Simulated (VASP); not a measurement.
# SrCa (Pmmn) in VASP: single point with PBEsol

Aim: the single point of SrCa with PBEsol.

Program: VASP 6.6.1. These are calculated values, not measurements. Logs are shortened: lines on timing, memory, paths and dates and some standing lists are left out, and cuts for length are marked.

### 1 The cell of the first run

It takes space group Pmmn (No. 59, orthorhombic). The conventional cell has a = 4.576 Å, b = 6.719 Å, c = 6.690 Å, α = 90.00°, β = 90.00°, γ = 90.00°. Within 5.2 Å of Sr (site symmetry mm2) lie 6 Ca at 3.98 to 4.11 Å and 6 Sr at 4.26 to 4.58 Å. Ca (site symmetry mm2) has 6 Sr at 3.98 to 4.11 Å and 6 Ca at 4.22 to 4.58 Å within 5.2 Å.

### 2 Single point, PBEsol (Mg replaced by Ca, lengths x 1.062, strained)

INCAR reads:

```
SYSTEM = SrCa
PREC = Accurate ; ENCUT = 520
EDIFF = 1E-6 ; ISMEAR = 0
SIGMA = 0.1 ; LREAL = .FALSE.
LASPH = .TRUE. ; NELM = 80
ALGO = Fast ; ISIF = 2
LWAVE = .FALSE. ; LCHARG = .TRUE.
GGA = PS ; LELF = .TRUE.
LVHAR = .TRUE. ; NBANDS = 28
```

KPOINTS reads:

```
Automatic mesh
0
G
  10 6 6
  0 0 0
```

POSCAR reads:

```
SrCa
1.0
    4.5759693446      0.0000000000      0.0000000000
    0.0000000000      6.7187852186      0.0000000000
    0.0000000000      0.0000000000      6.6895143272
Sr Ca
2 2
Direct
    0.0000000000      0.0000000000      0.9042260000
    0.5000000000      0.5000000000      0.0957740000
    0.5000000000      0.0000000000      0.4143060000
    0.0000000000      0.5000000000      0.5856940000
```

Potentials or basis: VASP PAW PBE potentials, release 64 (Sr_sv, Ca_sv).

Command:

```
> cat potpaw_PBE.64/Sr_sv/POTCAR potpaw_PBE.64/Ca_sv/POTCAR > POTCAR
> mpirun -np 1 vasp_std > vasp.out
```

OUTCAR:

```text
SYSTEM = SrCa
   PREC = Accurate
   ENCUT = 520
   EDIFF = 1E-6
   ISMEAR = 0
   LREAL = .FALSE.
   LASPH = .TRUE.
   NELM = 80
   ISIF = 2
   GGA = PS

 ion  position               nearest neighbor table
   1  0.000  0.000  0.904-   4 3.98   4 3.98   3 4.00   3 4.00   3 4.11   3 4.11   2 4.26   2 4.26
                             2 4.26   2 4.26
   2  0.500  0.500  0.096-   3 3.98   3 3.98   4 4.00   4 4.00   4 4.11   4 4.11   1 4.26   1 4.26
                             1 4.26   1 4.26
   3  0.500  0.000  0.414-   2 3.98   2 3.98   1 4.00   1 4.00   1 4.11   1 4.11
   4  0.000  0.500  0.586-   1 3.98   1 3.98   2 4.00   2 4.00   2 4.11   2 4.11

  LATTYP: Found a simple orthorhombic cell.
 ALAT       =     4.5759693446
 B/A-ratio  =     1.4618791831
 C/A-ratio  =     1.4682758368

  Lattice vectors:

 A1 = (  -4.5759693446,   0.0000000000,   0.0000000000)
 A2 = (   0.0000000000,   0.0000000000,   6.6895143272)
 A3 = (   0.0000000000,   6.7187852186,   0.0000000000)

Analysis of symmetry for initial positions (statically):
=====================================================================
 Subroutine PRICEL returns:
 Original cell was already a primitive cell.

 Routine SETGRP: Setting up the symmetry group for a
 simple orthorhombic supercell.

 Subroutine GETGRP returns: Found  8 space group operations
 (whereof  4 operations were pure point group operations)
 out of a pool of  8 trial point group operations.

The static configuration has the point symmetry C_2v.
 The point group associated with its full space group is D_2h.

Analysis of symmetry for dynamics (positions and initial velocities):
=====================================================================
 Subroutine PRICEL returns:
 Original cell was already a primitive cell.

 Routine SETGRP: Setting up the symmetry group for a
 simple orthorhombic supercell.

 Subroutine GETGRP returns: Found  8 space group operations
 (whereof  4 operations were pure point group operations)
 out of a pool of  8 trial point group operations.

The dynamic configuration has the point symmetry C_2v.
 The point group associated with its full space group is D_2h.

 Subroutine INISYM returns: Found  8 space group operations
 (whereof  4 operations are pure point group operations),
 and found     1 'primitive' translations

----------------------------------------------------------------------------------------

                                     Primitive cell

  volume of cell :     205.6688

  direct lattice vectors                    reciprocal lattice vectors
     4.575969345  0.000000000  0.000000000     0.218532933  0.000000000  0.000000000
     0.000000000  6.718785219  0.000000000     0.000000000  0.148836429  0.000000000
     0.000000000  0.000000000  6.689514327     0.000000000  0.000000000  0.149487683

  length of vectors
     4.575969345  6.718785219  6.689514327     0.218532933  0.148836429  0.149487683

  position of ions in fractional coordinates (direct lattice)
     0.000000000  0.000000000  0.904226000
     0.500000000  0.500000000  0.095774000
     0.500000000  0.000000000  0.414306000
     0.000000000  0.500000000  0.585694000

  ion indices of the primitive-cell ions
   primitive index   ion index
                 1           1
                 2           2
                 3           3
                 4           4

----------------------------------------------------------------------------------------

 KPOINTS: Automatic mesh

Automatic generation of k-mesh.
 Grid dimensions read from file:
 generate k-points for:   10    6    6

 Generating k-lattice:

  Cartesian coordinates                     Fractional coordinates (reciprocal lattice)
     0.021853293  0.000000000  0.000000000     0.100000000  0.000000000  0.000000000
     0.000000000  0.024806072  0.000000000     0.000000000  0.166666667  0.000000000
     0.000000000  0.000000000  0.024914614     0.000000000  0.000000000  0.166666667

  Length of vectors
     0.021853293  0.024806072  0.024914614

  Shift w.r.t. Gamma in fractional coordinates (k-lattice)
     0.000000000  0.000000000  0.000000000

 Subroutine IBZKPT returns following result:
 ===========================================

 Found     96 irreducible k-points:

 Following reciprocal coordinates:
            Coordinates               Weight
  0.000000  0.000000  0.000000      1.000000
  0.100000  0.000000  0.000000      2.000000
  0.200000  0.000000  0.000000      2.000000
  0.300000  0.000000  0.000000      2.000000
  0.400000  0.000000  0.000000      2.000000
  0.500000  0.000000  0.000000      1.000000
[... 16 lines left out ...]
  0.400000  0.500000  0.000000      2.000000
  0.500000  0.500000  0.000000      1.000000
 [... further k-points ...]
   k-points           NKPTS =     96   k-points in BZ     NKDIM =     96   number of bands    NBANDS=     28
   number of dos      NEDOS =    301   number of ions     NIONS =      4
   total plane-waves  NPLWV =  90000
   dimension x,y,z NGX =    36 NGY =   50 NGZ =   50
   dimension x,y,z NGXF=    72 NGYF=  100 NGZF=  100
   ions per type =               2   2
   NGX,Y,Z   is equivalent  to a cutoff of  13.08, 12.37, 12.43 a.u.
   NGXF,Y,Z  is equivalent  to a cutoff of  26.16, 24.74, 24.85 a.u.
 SYSTEM =  SrCa
   PREC   = accura    normal or accurate (medium, high low for compatibility)
   ISTART =      0    job   : 0-new  1-cont  2-samecut
   ICHARG =      2    charge: 1-file 2-atom 10-const
   ISPIN  =      1    spin polarized calculation?
   LNONCOLLINEAR =      F non collinear calculations
   LSORBIT =      F    spin-orbit coupling
   LASPH  =      T    aspherical Exc in radial PAW
   ENCUT  =  520.0 eV  38.22 Ry    6.18 a.u.   8.51 12.49 12.44*2*pi/ulx,y,z
   NELM   =     80;   NELMIN=  2; NELMDL= -5     # of ELM steps
   EDIFF  = 0.1E-05   stopping-criterion for ELM
   LREAL  =      F    real-space projection
   EDIFFG = 0.1E-04   stopping-criterion for IOM
   NSW    =      0    number of steps for IOM
   IBRION =     -1    ionic relax: 0-MD 1-quasi-New 2-CG
   NFREE  =      0    steps in history (QN), initial steepest desc. (CG)
   ISIF   =      2    stress and relaxation
   ISYM   =      2    0-nonsym 1-usesym 2-fastsym
   POTIM  = 0.5000    time-step for ionic-motion
   TEBEG  =    0.0;   TEEND  =   0.0 temperature during run
   PSTRESS=    0.0 pullay stress
   NELECT =      40.0000    total number of electrons
   NUPDOWN=      -1.0000    fix difference up-down
   EMIN   =  10.00;   EMAX   =-10.00  energy-range for DOS
   EFERMI =   0.00;   METHOD = LEGACY
   ISMEAR =     0;   SIGMA  =   0.10  broadening in eV -4-tet -1-fermi 0-gaus
   EFERMI_NEDOS =   21; number of points for ismear=-14 and -15
   IALGO  =     68    algorithm
   IMIX   =      4    mixing-type and parameters
     AMIX     =   0.40;   BMIX     =  1.00
     AMIX_MAG =   1.60;   BMIX_MAG =  1.00
  volume/ion in A,a.u.               =      51.42       346.98
  Fermi-wavevector in a.u.,A,eV,Ry     =   0.948503  1.792411 12.240588  0.899658
  Thomas-Fermi vector in A             =   2.076697
   LORBIT       =      0    0 simple, 1 ext, 2 COOP (PROOUT), +10 PAW based schemes
   GGA     = PS    functional components
   LHFCALC =     F    Hartree Fock is set to
   AEXX    =    0.0000 exact exchange contribution
   IVDW    =     0    specifies the selected vdW correction
   LEPSILON=     F    determine dielectric tensor
   LRPA    =     F    only Hartree local field effects (RPA)
 non-spin polarized calculation
 RMM-DIIS sequential band-by-band and
 Gauss-broadening in eV      SIGMA  =   0.10
  energy-cutoff  :      520.00
  volume of cell :      205.67
 maximum number of plane-waves:      5572
 NGX is ok and might be reduce to    36
   NGX = 17   NGY = 25   NGZ = 25

 number of electron      40.0000000 magnetization

 Free energy of the ion-electron system (eV)
  ---------------------------------------------------
  ext. energy  EPLUGINS =         0.00000000
  ---------------------------------------------------
  free energy    TOTEN  =        -7.62526543 eV

  energy without entropy =       -7.59573145  energy(sigma->0) =       -7.61049844

 E-fermi :   1.4554     XC(G=0):  -7.4249

 val. band max:        1.4498199820   @ k =   0.3000   0.0000   0.3333
 cond. band min:       1.4608198485   @ k =   0.2000   0.0000   0.0000
 fundamental gap:      0.0109998666
 Fermi energy:         1.4553578253

 k-point     1 :       0.0000    0.0000    0.0000
  band No.  band energies     occupation
      1     -40.8112      2.00000
      2     -40.8082      2.00000
      3     -34.9840      2.00000
      4     -34.9744      2.00000
      5     -21.8734      2.00000
      6     -21.8722      2.00000
[... 20 lines left out ...]
     27       3.3327      0.00000
     28       3.5761      0.00000

 k-point     2 :       0.1000    0.0000    0.0000
  band No.  band energies     occupation
      1     -40.8111      2.00000
      2     -40.8083      2.00000
      3     -34.9836      2.00000
      4     -34.9745      2.00000
      5     -21.8733      2.00000
      6     -21.8721      2.00000
[... 20 lines left out ...]
     27       3.2730      0.00000
     28       3.5791      0.00000

 k-point     3 :       0.2000    0.0000    0.0000
  band No.  band energies     occupation
      1     -40.8108      2.00000
      2     -40.8084      2.00000
      3     -34.9824      2.00000
      4     -34.9747      2.00000
      5     -21.8731      2.00000
      6     -21.8721      2.00000
[... 20 lines left out ...]
     27       3.1226      0.00000
     28       3.6045      0.00000

 k-point     4 :       0.3000    0.0000    0.0000
  band No.  band energies     occupation
      1     -40.8103      2.00000
      2     -40.8086      2.00000
      3     -34.9809      2.00000
      4     -34.9752      2.00000
      5     -21.8730      2.00000
      6     -21.8721      2.00000
[... 578 lines left out ...]
     27       2.8482      0.00000
     28       2.8483      0.00000

 k-point    23 :       0.4000    0.5000    0.0000
  band No.  band energies     occupation
      1     -40.8093      2.00000
      2     -40.8093      2.00000
      3     -34.9776      2.00000
      4     -34.9776      2.00000
      5     -21.8720      2.00000
      6     -21.8720      2.00000
[... 20 lines left out ...]
     27       2.7120      0.00000
     28       2.7120      0.00000

 k-point    24 :       0.5000    0.5000    0.0000
  band No.  band energies     occupation
      1     -40.8093      2.00000
      2     -40.8093      2.00000
      3     -34.9774      2.00000
      4     -34.9774      2.00000
      5     -21.8714      2.00000
      6     -21.8714      2.00000
[... 20 lines left out ...]
     27       2.4682      0.00000
     28       2.4682      0.00000

 [... further k-points ...]
[... 5 lines left out ...]
  --------------------------------------------------------------------------------------
  -------------------------------------------------------------------------------------
  Total       -3.1861472     -1.0740514     -0.2315154      0.0000000      0.0000000      0.0000000
  in kB      -24.8203536     -8.3669505     -1.8035243      0.0000000      0.0000000      0.0000000
  external PRESSURE =     -11.6636095 kB  Pullay stress =       0.0000000 kB

 VOLUME and BASIS-vectors are now :
 -----------------------------------------------------------------------------
  energy-cutoff  :      520.00
  volume of cell :      205.67
      direct lattice vectors                 reciprocal lattice vectors
     4.575969345  0.000000000  0.000000000     0.218532933  0.000000000  0.000000000
     0.000000000  6.718785219  0.000000000     0.000000000  0.148836429  0.000000000
     0.000000000  0.000000000  6.689514327     0.000000000  0.000000000  0.149487683

 POSITION                                       TOTAL-FORCE (eV/Angst)
 -----------------------------------------------------------------------------------
      0.00000      0.00000      6.04883         0.000000      0.000000      0.233285
      2.28798      3.35939      0.64068         0.000000      0.000000     -0.233285
      2.28798      0.00000      2.77151         0.000000      0.000000      0.139254
      0.00000      3.35939      3.91801         0.000000      0.000000     -0.139254
 -----------------------------------------------------------------------------------
    total drift:                                0.000000      0.000000     -0.000000

  FREE ENERGIE OF THE ION-ELECTRON SYSTEM (eV)
  ---------------------------------------------------
  free  energy   TOTEN  =        -7.6252654262 eV

  energy  without entropy=       -7.5957314466  energy(sigma->0) =       -7.61049844
```

Run time: 26 min. Hardware: 1 thread of Intel Xeon Platinum 8259CL at 2.50GHz (Skylake/Cascade Lake), shared host; peak memory 0.65 GiB.

What came out:

| Item | Value |
| --- | --- |
| Free energy | -7.6253 eV |
| Pressure | -1.2 GPa |
| Largest force | 0.233 eV/Å |
| Band gap on the k mesh | zero (bands 20 and 21 overlap by 0.22 eV) |

Forces in eV/Å, atoms in the order of the input:
```
Sr   0.000  0.000  0.233
Sr   0.000  0.000 -0.233
Ca   0.000  0.000  0.139
Ca   0.000  0.000 -0.139
```

Caveat: the cell differs from its parent crystal (Mg replaced by Ca, lengths x 1.062, strained); the PAW data sets were made with another functional, which shifts forces and pressure a little.
